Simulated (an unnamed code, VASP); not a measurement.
## Te2Mo in two plane-wave programs

Aim: how closely do two programs agree when they are given the same cell, functional and k mesh? The cell is taken from a series of runs on this material, whose earlier steps may have relaxed, scaled, displaced or heated it; both programs get it as it stands.

Program: the unnamed code. Level of theory: plane waves, with VASP 6.6.1 beside it; PBE. Results are calculated unless marked as measured.

## 1. Set-up

The cell holds 3 atoms: 2 Te and 1 Mo. Cell: a = 3.555 Å, b = 3.555 Å, c = 18.610 Å, α = 90.0°, β = 90.0°, γ = 120.0°. Vacuum lies along c.

## 2. VASP: single point, PBE, pair 1

A single point takes one fixed geometry, so differences don't come from the geometry; what else differs is listed under the comparison.

Lines of VASP's logs that name or quote its potential files are left out.

The input, INCAR:

```
SYSTEM = Te2Mo
PREC = Accurate
ENCUT = 400
EDIFF = 1E-06
NELM = 120
ISMEAR = 0
SIGMA = 0.01
LREAL = .FALSE.
ALGO = Normal
GGA = PE
NBANDS = 19
LASPH = .TRUE.
LORBIT = 11
LWAVE = .FALSE.
LCHARG = .FALSE.
ISIF = 2
GGA_COMPAT = .FALSE.
EFERMI = MIDGAP
KPAR = 2
```

The input, POSCAR:

```
Te2Mo
1.0
    3.5554659682     -0.0000000029      0.0000000000
   -1.7777329816      3.0791238522      0.0000000000
    0.0000000000      0.0000000000     18.6100000000
Te Mo
2 1
Direct
    0.0000000000      1.0000000000      0.5971223416
    0.0000000000      1.0000000000      0.4028776584
    0.6666666667      0.3333333333      0.5000000000
```

The input, KPOINTS:

```
Automatic mesh
0
Gamma
5 5 1
0 0 0
```

PAW data sets: Te and Mo_sv (PBE family, release 64).

Command:

```bash
$ mpirun -np 2 vasp_std
```

Numbers of over 12 decimals in the logs are rounded to 6 here.

Output:

```text
[banner, memory and clock lines left out]
running    2 mpi-ranks, on    1 nodes
 distrk:  each k-point on    1 cores,    2 groups
 distr:  one band on    1 cores,    1 groups

 POSCAR found type information on POSCAR TeMo
 POSCAR found :  2 types and       3 ions
 LDA part: xc-table for (Slater+PW92), standard interpolation
 POSCAR, INCAR and KPOINTS ok, starting setup
 FFT: planning ... GRIDC
 FFT: planning ... GRID_SOFT
 FFT: planning ... GRID
 WAVECAR not read
 entering main loop
       N       E                     dE             d eps       ncg     rms          rms(c)
DAV:   1     0.103745229782E+03    0.10375E+03   -0.11855E+04   270   0.869E+02
DAV:   2    -0.120997670163E+02   -0.11584E+03   -0.11344E+03   245   0.194E+02
DAV:   3    -0.185547318054E+02   -0.64550E+01   -0.64026E+01   273   0.394E+01
DAV:   4    -0.187011010614E+02   -0.14637E+00   -0.14625E+00   270   0.572E+00
DAV:   5    -0.187028155402E+02   -0.17145E-02   -0.17143E-02   251   0.694E-01    0.146E+01
DAV:   6    -0.183310169317E+02    0.37180E+00   -0.50705E+00   196   0.126E+01    0.616E+00
DAV:   7    -0.182970885997E+02    0.33928E-01   -0.50760E+00   199   0.107E+01    0.457E+00
DAV:   8    -0.180220220414E+02    0.27507E+00   -0.11980E+00   196   0.576E+00    0.141E+00
DAV:   9    -0.180236282051E+02   -0.16062E-02   -0.11470E-01   246   0.181E+00    0.787E-01
DAV:  10    -0.180176270901E+02    0.60011E-02   -0.30953E-02   211   0.102E+00    0.179E-01
DAV:  11    -0.180174274543E+02    0.19964E-03   -0.11631E-03   246   0.198E-01    0.752E-02
DAV:  12    -0.180174053487E+02    0.22106E-04   -0.71296E-05   243   0.445E-02    0.584E-02
DAV:  13    -0.180172974432E+02    0.10791E-03   -0.48214E-04   216   0.112E-01    0.489E-02
DAV:  14    -0.180173579038E+02   -0.60461E-04   -0.20158E-05   248   0.202E-02    0.324E-02
DAV:  15    -0.180174041236E+02   -0.46220E-04   -0.42482E-05   202   0.296E-02    0.471E-03
DAV:  16    -0.180174219647E+02   -0.17841E-04   -0.60414E-06   239   0.105E-02    0.638E-03
DAV:  17    -0.180174543155E+02   -0.32351E-04   -0.46444E-06   205   0.652E-03    0.310E-03
DAV:  18    -0.180174842939E+02   -0.29978E-04   -0.30762E-06   213   0.443E-03    0.351E-03
DAV:  19    -0.180175019946E+02   -0.17701E-04   -0.54252E-07   176   0.205E-03    0.117E-03
DAV:  20    -0.180175141598E+02   -0.12165E-04   -0.86396E-07   172   0.212E-03    0.463E-04
DAV:  21    -0.180175156165E+02   -0.14567E-05   -0.61427E-08   144   0.619E-04    0.268E-04
DAV:  22    -0.180175159966E+02   -0.38011E-06   -0.14032E-08   128   0.296E-04
   1 F= -.18017516E+02 E0= -.18017516E+02  d E =0.000000E+00
```

Parts of OUTCAR (step 2):

```text
ion  position               nearest neighbor table
   1  0.000  0.000  0.597-   3 2.74   3 2.74   3 2.74   2 3.61
   2  0.000  0.000  0.403-   3 2.74   3 2.74   3 2.74   1 3.61
   3  0.667  0.333  0.500-   1 2.74   2 2.74   1 2.74   2 2.74   1 2.74   2 2.74

  LATTYP: Found a hexagonal cell.
 ALAT       =     3.5554659682
 C/A-ratio  =     5.2341943831

 Subroutine GETGRP returns: Found 12 space group operations
 (whereof 12 operations were pure point group operations)

The static configuration has the point symmetry D_3h.

 Found      5 irreducible k-points:

   k-points           NKPTS =      5   k-points in BZ     NKDIM =      5   number of bands    NBANDS=     19

   dimension x,y,z NGX =    24 NGY =   24 NGZ =  126
   dimension x,y,z NGXF=    48 NGYF=   48 NGZF=  252

   ENCUT  =  400.0 eV  29.40 Ry    5.42 a.u.   5.80  5.80 30.35*2*pi/ulx,y,z

   NELECT =      26.0000    total number of electrons

 k-points in reciprocal lattice and weights: Automatic mesh
   0.00000000  0.00000000  0.00000000       0.040
   0.20000000  0.00000000  0.00000000       0.240
   0.40000000  0.00000000  0.00000000       0.240
   0.20000000  0.20000000  0.00000000       0.240
   0.40000000  0.20000000  0.00000000       0.240

 average (electrostatic) potential at core
       1 -94.2649       2 -94.2649       3 -81.5973

 E-fermi :   0.4081

 k-point     1 :       0.0000    0.0000    0.0000
  band No.  band energies     occupation
    ...
      9      -1.7888      2.00000
     10      -1.7888      2.00000
     11      -1.0207      2.00000
     12      -1.0207      2.00000
     13      -0.5905      2.00000
     14       2.9026      0.00000
     15       2.9026      0.00000
     16       3.1781      0.00000
     17       3.1781      0.00000
     18       4.0094      0.00000
    ...

 k-point     2 :       0.2000    0.0000    0.0000
  band No.  band energies     occupation
    ...
      9      -2.6570      2.00000
     10      -1.5984      2.00000
     11      -1.3741      2.00000
     12      -1.0605      2.00000
     13      -0.7598      2.00000
     14       1.5710      0.00000
     15       1.9668      0.00000
     16       2.2967      0.00000
     17       3.2371      0.00000
     18       4.6541      0.00000
    ...

 k-point     3 :       0.4000    0.0000    0.0000
  band No.  band energies     occupation
    ...
      9      -3.4896      2.00000
     10      -2.3094      2.00000
     11      -1.6910      2.00000
     12      -1.0267      2.00000
     13      -0.6035      2.00000
     14       1.3652      0.00000
     15       1.4428      0.00000
     16       2.8494      0.00000
     17       3.4795      0.00000
     18       4.5062      0.00000
    ...

  Total       -0.0541259     -0.0541259     -0.0552371      0.0000000     -0.0000000      0.0000000
  in kB       -0.4256432     -0.4256432     -0.4343818      0.0000000     -0.0000000      0.0000000
  external PRESSURE =      -0.4285561 kB  Pullay stress =       0.0000000 kB

  energy-cutoff  :      400.00
  volume of cell :      203.74
      direct lattice vectors                 reciprocal lattice vectors
     3.555465968 -0.000000003  0.000000000     0.281257087  0.162383854  0.000000000
    -1.777732982  3.079123852  0.000000000     0.000000000  0.324767709  0.000000000
     0.000000000  0.000000000 18.610000000     0.000000000  0.000000000  0.053734551

 POSITION                                       TOTAL-FORCE (eV/Angst)
 -----------------------------------------------------------------------------------
      0.00000      0.00000     11.11245         0.000000     -0.000000      0.014904
      0.00000      0.00000      7.49755         0.000000      0.000000     -0.014904
      1.77773      1.02637      9.30500        -0.000000     -0.000000      0.000000
 -----------------------------------------------------------------------------------
    total drift:                               -0.000000      0.000000      0.000000

  FREE ENERGIE OF THE ION-ELECTRON SYSTEM (eV)
  ---------------------------------------------------
  free  energy   TOTEN  =       -18.0175159966 eV

  energy  without entropy=      -18.0175159966  energy(sigma->0) =      -18.01751600

 total charge
# of ion       s       p       d       tot
------------------------------------------
    1        1.384   1.975   0.058   3.417
    2        1.384   1.975   0.058   3.417
    3        2.250   6.142   3.955  12.347
--------------------------------------------------
tot          5.017  10.093   4.071  19.181

[... 2 further parts left out ...]
```

This run has no spin polarisation, so a moment on Mo, if there is one, isn't seen.

## 3. The unnamed code: single point, PBE, pair 1

The unnamed code runs on its default PAW (the set named soft_2) files.

The same cell, functional and mesh now go to the unnamed code, which takes its cutoff from its data sets.

The input, input.yaml:

```yaml
crystal:
  lattice:
    - [3.5554659682, -2.9e-09, 0.0]
    - [-1.7777329816, 3.0791238522, 0.0]
    - [0.0, 0.0, 18.61]
  atoms:
    - { symbol: Te, position: [0.0, 0.0, 0.5971223416] }
    - { symbol: Te, position: [0.0, 0.0, 0.4028776584] }
    - { symbol: Mo, position: [0.6666666667, 0.3333333333, 0.5] }
kpoints:
  mp_grid: { grid: [5, 5, 1] }
scf:
  occupations: { method: fixed }
  n_extra_bands: 16
hamiltonian:
  xc: pbe
  pseudopotentials: { kind: paw }
output:
  optics:
    e_range: [0, 12]
    de: 0.05
    sigma: 0.15
    nscf_kmesh: { grid: [7, 7, 1] }
    kdotp_interpolation: "off"
    bands: scf
```

Command:

```bash
$ dft run input.yaml --threads 4 --pin off --max-ram 8192MiB --backend cpu --events-out ev --progress --plain --runs-dir out
```

Output:

```text
scf.n_extra_bands = 16 over 23 filled bands (N_el = 46.0): the run solves 39 bands
Engine: dft, x86_64-unknown-linux-gnu
Pseudopotentials: kind: paw
Pseudopotential: Te, paw, valence charge 16, recommended cutoff 420 eV (normal), Te.paw
Pseudopotential: Mo, paw, valence charge 14, recommended cutoff 420 eV (normal), Mo.paw
Functional definition: PBE
  parameter kappa = 0.804
  parameter beta = 0.066725
  exchange = pbe_x(kappa = kappa, mu = beta*pi^2/3)
  correlation = pbe_c(beta = beta)
Crystal: 3 atoms, lattice volume = 203.737 Å³
Basis set: ecut = 420 eV, 3945 PW (Γ)
Bands: 39, of which v1, the nominal top of the filled ones, is band 23 counted from 1 (22 counted from 0)
Symmetry: 12 space group operations
Space group: P-6m2 (ITA 187), of the structure as read, at distance tolerance 5.9e-5 Å
k-points: 5 of 25 (time reversal used)
Non-local potential: Te, projectors of the file, l = 0: 2, l = 1: 2, l = 2: 2, l = 3: 2
Non-local potential: Mo, projectors of the file, l = 0: 3, l = 1: 2, l = 2: 2, l = 3: 1
PAW form: soft (Blöchl's): semilocal exchange-correlation on the pseudo side does not see the compensation charge
PAW one-centre angular grid: Te, 590 points (default); XC on 64 Gauss nodes
PAW one-centre angular grid: Mo, 590 points (default); XC on 64 Gauss nodes
Initial density: superposition of atomic densities (neutral atoms: chi_scale 0, normalization atom), corrected by the library's trained network
Initial wavefunctions: pseudopotential atomic-orbital guess
Functional: x = pbe(κ = 0.804, μ = 0.219515), c = pbe(β = 0.066725)
SCF iter   1: F=—  HF=-18916.716905 eV  |F-HF|=—  |Δ(HF+E_count)|=         —  Δρ=2.89e-3  dr2=6.13e-3  ethr=1.77e-3  ⟨swp⟩=5.4  Hψ=702  notcnv=0  defer=67
preconditioner: auto → Resta (q_TF=auto, 2.129 Å⁻¹)  ε∞=2.0  [insulator: Δε(μ)=1.414 eV  Ē_g=11.057 eV  n_scr=30 (ndim 8)  ℏωp=11.0 eV  f_vac=0.604  ε∞_Penn≈2.0  vacuum switching on, ρ_ref=8.9e-3 e/Å³]
SCF iter   2: F=—  HF=-18916.721984 eV  |F-HF|=—  |Δ(HF+E_count)|=   5.08e-3  Δρ=1.53e-3  dr2=1.67e-3  ethr=1.33e-5  ⟨swp⟩=3.6  Hψ=388  notcnv=0  defer=70
SCF iter   3: F=—  HF=-18916.724613 eV  |F-HF|=—  |Δ(HF+E_count)|=   2.63e-3  Δρ=5.64e-4  dr2=2.89e-3  ethr=3.64e-6  ⟨swp⟩=3.0  Hψ=247  notcnv=0  defer=70
SCF iter   4: F=—  HF=-18916.724410 eV  |F-HF|=—  |Δ(HF+E_count)|=   2.03e-4  Δρ=3.67e-4  dr2=6.96e-4  ethr=3.64e-6  ⟨swp⟩=2.0  Hψ=182  notcnv=0  defer=70
SCF iter   5: F=—  HF=-18916.724352 eV  |F-HF|=—  |Δ(HF+E_count)|=   5.80e-5  Δρ=9.18e-5  dr2=2.34e-5  ethr=1.51e-6  ⟨swp⟩=1.8  Hψ=146  notcnv=0  defer=68
SCF iter   6: F=—  HF=-18916.724347 eV  |F-HF|=—  |Δ(HF+E_count)|=   4.52e-6  Δρ=1.53e-5  dr2=5.13e-7  ethr=5.10e-8  ⟨swp⟩=2.2  Hψ=194  notcnv=0  defer=68
SCF iter   7: F=—  HF=-18916.724332 eV  |F-HF|=—  |Δ(HF+E_count)|=   1.52e-5  Δρ=3.36e-6  dr2=4.31e-8  ethr=1.12e-9  ⟨swp⟩=2.0  Hψ=216  notcnv=0  defer=64
SCF iter   8: F=—  HF=-18916.724332 eV  |F-HF|=—  |Δ(HF+E_count)|=   3.36e-8  Δρ=7.14e-7  dr2=1.11e-9  ethr=9.36e-11  ⟨swp⟩=2.0  Hψ=197  notcnv=0  defer=65
SCF iter   9: F=—  HF=-18916.724332 eV  |F-HF|=—  |Δ(HF+E_count)|=   1.96e-9  Δρ=1.42e-7  dr2=1.12e-10  ethr=2.42e-12  ⟨swp⟩=3.4  Hψ=278  notcnv=0  defer=65
SCF iter  10: F=-18916.724332 eV  HF=-18916.724332 eV  |F-HF|=3.64e-12  |Δ(HF+E_count)|=  2.18e-11  Δρ=2.81e-8  dr2=1.80e-12  ethr=1.00e-12  ⟨swp⟩=14.6  Hψ=1237  notcnv=0
SCF 1 converged in 10 iterations: F = -18916.724332 eV  dr2 = 1.80e-12
  greatest PAW one-centre occupation: 0.998 electrons in one spin orbital (limit 2), on the Mo atom at site 2 (counted from 0), in its partial waves of l = 0
NSCF: frozen V_eff on 8 k-points
NSCF: frozen V_eff on 1 k-points
[...]
SCF converged after 10 iterations
Free energy (F): -18916.724332 eV
Harris-Foulkes:  -18916.724332 eV  (|F-HF|=3.64e-12)
Internal energy: -18916.724332 eV  (E = F + TS)
E sigma→0 (E₀):  -18916.724332 eV
Fermi energy:    1.298864 eV
--- Per-component energies (eV) ---
  E_band       = -1069.367474
  E_kinetic    = 802.750679
  E_local      = -30017.442285  (includes V_loc(G=0)·N_el)
  E_nonlocal   = -476.428083
  E_hartree    = 14982.046100
  E_xc         = -431.963960
  E_vxc        = -437.168848  (∫ρ·V_xc dr)
  E_paw        = -12526.914617  (= ΣΔE_a)
  E_vpaw       = -905.170890  (= ΣTr[D̂ρ^β])
  E_aug_tail   = -0.000319  (compensation charges beyond the density's cutoff)
  E_ewald      = 8751.228153
  E_smearing   = -0.000000  (= −TS)
  E_closure    = -0.000000  (closes the sum)
  Σ components = -18916.724332   (vs F -18916.724332, Δ=0.00e0)
--- Band table (eV; the first three rows and the last of 5) ---
  k-point 0: bands = [... 19 lower, -0.1847, 0.5810, 0.5810, 1.0045, 4.4944, 4.4944, 4.7654, 4.7654, ... 12 higher]
  k-point 1: bands = [... 19 lower, 0.0033, 0.2285, 0.5267, 0.8364, 3.1641, 3.5628, 3.8881, 4.8269, ... 12 higher]
  k-point 2: bands = [... 19 lower, -0.7075, -0.1061, 0.5709, 0.9948, 2.9621, 3.0381, 4.4481, 5.0681, ... 12 higher]
  k-point 4: bands = [... 19 lower, -1.2842, -0.9851, -0.1723, 1.2989, 2.7542, 3.5676, 3.6699, 5.1959, ... 12 higher]
```

Run time: 3 s. Hardware: 4 threads of Intel Xeon Platinum 8375C at 2.90GHz (Ice Lake), shared host; peak memory 0.52 GiB.

## 4. Side by side

Known differences besides the potentials themselves: fixed occupations in the unnamed code, narrow Gaussian smearing in VASP; the data sets hold 46 valence electrons in the unnamed code (on its default PAW (the set named soft_2) files) and 26 in VASP; the cutoff is 420 eV in the unnamed code and 400 eV in VASP. Total energies have different zeros and are not compared.

Both answers:

| quantity | unnamed code | VASP | difference |
| --- | --- | --- | --- |
| gap on the k mesh (eV) | 1.414 | 1.418 | -0.004 |

A gap on the mesh is an upper bound, since the band edges may lie between its points. Where the cell holds vacuum, a pressure given here is an average over it and none of the material.

## 5. The unnamed code: single point, PBE, pair 2

A single point takes one fixed geometry, so differences don't come from the geometry; what else differs is listed under the comparison.

The cell is taken from a series of runs on this material, whose earlier steps may have relaxed, scaled, displaced or heated it; both programs get it as it stands.

The input, input.yaml:

```yaml
crystal:
  lattice:
    - [3.4843566488, -2.9e-09, 0.0]
    - [-1.7421783219, 3.0175413752, 0.0]
    - [0.0, 0.0, 18.61]
  atoms:
    - { symbol: Te, position: [0.0, 0.0, 0.5971223416] }
    - { symbol: Te, position: [0.0, 0.0, 0.4028776584] }
    - { symbol: Mo, position: [0.6666666667, 0.3333333333, 0.5] }
kpoints:
  mp_grid: { grid: [9, 9, 1] }
scf:
  occupations: { method: fixed }
hamiltonian:
  xc: pbe
  pseudopotentials: { kind: paw }
output:
  optics:
    e_range: [0, 12]
    de: 0.05
    sigma: 0.1
    nscf_kmesh: { grid: [15, 15, 1] }
    bands: { spectra_wanted_up_to: 12 }
```

Output:

```text
[...]
Crystal: 3 atoms, lattice volume = 195.669 Å³
Basis set: ecut = 420 eV, 3789 PW (Γ)
Bands: 28, of which v1, the nominal top of the filled ones, is band 23 counted from 1 (22 counted from 0)
Symmetry: 12 space group operations
[...]
k-points: 12 of 81 (time reversal used)
[...]
--- Band table (eV; the first three rows and the last of 12) ---
  k-point 0: bands = [... 19 lower, 0.1155, 0.9133, 0.9133, 1.1365, 5.0177, 5.0177, 5.3093, 5.3093, ... 1 higher]
  k-point 1: bands = [... 19 lower, 0.2643, 0.6869, 0.9862, 1.1317, 4.3700, 4.3791, 4.9328, 5.1497, ... 1 higher]
  k-point 2: bands = [... 19 lower, 0.1979, 0.6619, 0.6644, 0.9569, 3.3614, 3.9849, 4.2017, 5.3735, ... 1 higher]
  k-point 11: bands = [... 19 lower, -1.3349, -1.2104, -0.0707, 1.7351, 2.9567, 3.5719, 4.4087, 6.0078, ... 1 higher]
[key lines of the parts left out:]
SCF converged after 10 iterations
Free energy (F): -18916.690638 eV
Fermi energy:    1.735067 eV
```

It took 18 s on 4 threads of Intel Xeon Platinum 8375C at 2.90GHz (Ice Lake), shared host; peak memory 1.1 GiB.

## 6. VASP: single point, PBE, pair 2

The same cell, functional and mesh now go to VASP, with its own data sets.

INCAR is that of step 2.

The input, POSCAR:

```
Te2Mo
1.0
    3.4843566488     -0.0000000029      0.0000000000
   -1.7421783219      3.0175413752      0.0000000000
    0.0000000000      0.0000000000     18.6100000000
Te Mo
2 1
Direct
    0.0000000000      1.0000000000      0.5971223416
    0.0000000000      1.0000000000      0.4028776584
    0.6666666667      0.3333333333      0.5000000000
```

The input, KPOINTS:

```
Automatic mesh
0
Gamma
9 9 1
0 0 0
```

Command:

```bash
$ mpirun -np 2 vasp_std
```

Output:

```text
[... set-up lines as in an earlier step ...]
 entering main loop
       N       E                     dE             d eps       ncg     rms          rms(c)
DAV:   1     0.107206520718E+03    0.10721E+03   -0.11889E+04   632   0.876E+02
DAV:   2    -0.107930236451E+02   -0.11800E+03   -0.11553E+03   616   0.191E+02
DAV:   3    -0.184433616628E+02   -0.76503E+01   -0.75667E+01   602   0.414E+01
DAV:   4    -0.186321964243E+02   -0.18883E+00   -0.18854E+00   667   0.644E+00
[...]
DAV:  20    -0.179839227418E+02   -0.98946E-05   -0.57152E-07   428   0.243E-03    0.944E-04
DAV:  21    -0.179839250296E+02   -0.22878E-05   -0.10174E-07   353   0.917E-04    0.465E-04
DAV:  22    -0.179839255509E+02   -0.52128E-06   -0.17128E-08   316   0.405E-04
   1 F= -.17983926E+02 E0= -.17983926E+02  d E =0.000000E+00
```

Parts of OUTCAR (step 6):

```text
  Total        1.8624326      1.8624326      1.3194408     -0.0000000      0.0000000      0.0000000
  in kB       15.2499683     15.2499683     10.8038439     -0.0000000      0.0000000      0.0000000
  external PRESSURE =      13.7679268 kB  Pullay stress =       0.0000000 kB

 POSITION                                       TOTAL-FORCE (eV/Angst)
 -----------------------------------------------------------------------------------
      0.00000      0.00000     11.11245         0.000000     -0.000000      0.395599
      0.00000      0.00000      7.49755         0.000000     -0.000000     -0.395599
      1.74218      1.00585      9.30500        -0.000000      0.000000      0.000000
 -----------------------------------------------------------------------------------
    total drift:                               -0.000000      0.000000      0.000000

  FREE ENERGIE OF THE ION-ELECTRON SYSTEM (eV)
  ---------------------------------------------------
  free  energy   TOTEN  =       -17.9839255509 eV

  energy  without entropy=      -17.9839255509  energy(sigma->0) =      -17.98392555

[... 3 further parts left out ...]
[key lines of the parts left out:]
E-fermi :   0.6802
```

(Continued in part 2 of 2.)

[Lines on the potential files, build, host, timing and source positions are cut from VASP's logs without a mark.]

[Logs are printed without paths, hosts, clocks, repeated set-up lines and the standing remarks that a program may print on its own settings, such as how far it seeks lower states.]

[Hosts, paths, dates, database ids (printed as entryN), source tags and the programs' standing remarks are cut or masked in the printed files.]

[VASP runs that did not converge can be left out without a line of their own.]
